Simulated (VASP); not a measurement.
# Ge: band gap, by functional and spin-orbit coupling

Ge, Fd-3m (no. 227), 2 atoms in the cell.

| Functional | Spin-orbit coupling | Gap on the mesh (eV) |
|---|---|---|
| mBJ (c = 1.0) | no | 0.05 |
| mBJ (c = 1.1) | no | 0.37 |
| mBJ (c = 1.2) | no | 0.71 |
| mBJ (c = 1.3) | no | 0.97 |
| mBJ (c = 1.45) | no | 1.38 |
| mBJ (c = 1.6) | no | 1.82 |
| PBE | no | 0.03 |
| TB-mBJ | no | 0.76 |
| Becke-Johnson (c = 1) | no | 0.05 |
| mBJ (alpha 0.488, beta 0.5, e 1) | no | 0.74 |
| mBJ (alpha 0.267, beta 0.656, e 1) | no | 0.75 |
| LMBJ | no | 0.74 |
| TASK | no | 1.02 |
| LAK | no | 0.85 |
| PBE | yes | 0.00 |
| TB-mBJ | yes | 0.67 |
| LMBJ | yes | 0.65 |

## Input of the first row

INCAR.step1:
```
  PREC = Accurate
  ENCUT = 520
  EDIFF = 1E-5
  ISMEAR = 0
  SIGMA = 0.02
  LREAL = False
  LASPH = True
  GGA_COMPAT = False
  ALGO = Normal
  NELM = 150
  ISIF = 2
  LWAVE = True
  LCHARG = False
  GGA = PE
  NBANDS = 21
  KPAR = 2
```

INCAR.step2:
```
  PREC = Accurate
  ENCUT = 520
  EDIFF = 1E-6
  ISMEAR = 0
  SIGMA = 0.02
  LREAL = False
  LASPH = True
  GGA_COMPAT = False
  ALGO = Normal
  NELM = 300
  ISIF = 0
  LWAVE = False
  LCHARG = False
  ISTART = 1
  METAGGA = MBJ
  CMBJ = 1.0
  NBANDS = 21
  LMIXTAU = True
  KPAR = 2
```

KPOINTS:
```
k-points
0
Gamma
  7 7 7
```

KPOINTS_OPT:
```
path GXWKGLUWLK,UX
10
line-mode
reciprocal
 0.0000000000  0.0000000000  0.0000000000  G
 0.5000000000  0.0000000000  0.5000000000  X

 0.5000000000  0.0000000000  0.5000000000  X
 0.5000000000  0.2500000000  0.7500000000  W

 0.5000000000  0.2500000000  0.7500000000  W
 0.3750000000  0.3750000000  0.7500000000  K

 0.3750000000  0.3750000000  0.7500000000  K
 0.0000000000  0.0000000000  0.0000000000  G

 0.0000000000  0.0000000000  0.0000000000  G
 0.5000000000  0.5000000000  0.5000000000  L

 0.5000000000  0.5000000000  0.5000000000  L
 0.6250000000  0.2500000000  0.6250000000  U

 0.6250000000  0.2500000000  0.6250000000  U
 0.5000000000  0.2500000000  0.7500000000  W

 0.5000000000  0.2500000000  0.7500000000  W
 0.5000000000  0.5000000000  0.5000000000  L

 0.5000000000  0.5000000000  0.5000000000  L
 0.3750000000  0.3750000000  0.7500000000  K

 0.6250000000  0.2500000000  0.6250000000  U
 0.5000000000  0.0000000000  0.5000000000  X
```

POSCAR:
```
Ge
1.0
    0.0000000000      2.8289100000      2.8289100000
    2.8289100000      0.0000000000      2.8289100000
    2.8289100000      2.8289100000      0.0000000000
Ge
2
Direct
    0.7500000000      0.7500000000      0.7500000000
    0.5000000000      0.5000000000      0.5000000000
```

Commands (each step's output is kept before the next begins):
```
cat potpaw_PBE.64/Ge_d/POTCAR > POTCAR
cp INCAR.step1 INCAR
mpirun -np 2 vasp_std > vasp.out
cp INCAR.step2 INCAR
mpirun -np 2 vasp_std > vasp.out
```

Changes of the last row against the first:
```
(step 1)
- NBANDS = 21
- KPAR = 2
+ LSORBIT = True
+ NBANDS = 40
+ MAGMOM = 0 0 0 0 0 0
+ KPAR = 4
(step 2)
- METAGGA = MBJ
- CMBJ = 1.0
- NBANDS = 21
- KPAR = 2
+ METAGGA = LMBJ
+ LSORBIT = True
+ NBANDS = 40
+ MAGMOM = 0 0 0 0 0 0
+ KPAR = 4
- vasp_std
+ vasp_ncl
```

VASP 6.6.1 took 30 s on 2 cores (Intel Xeon 6975P-C (Granite Rapids)), a shared host.
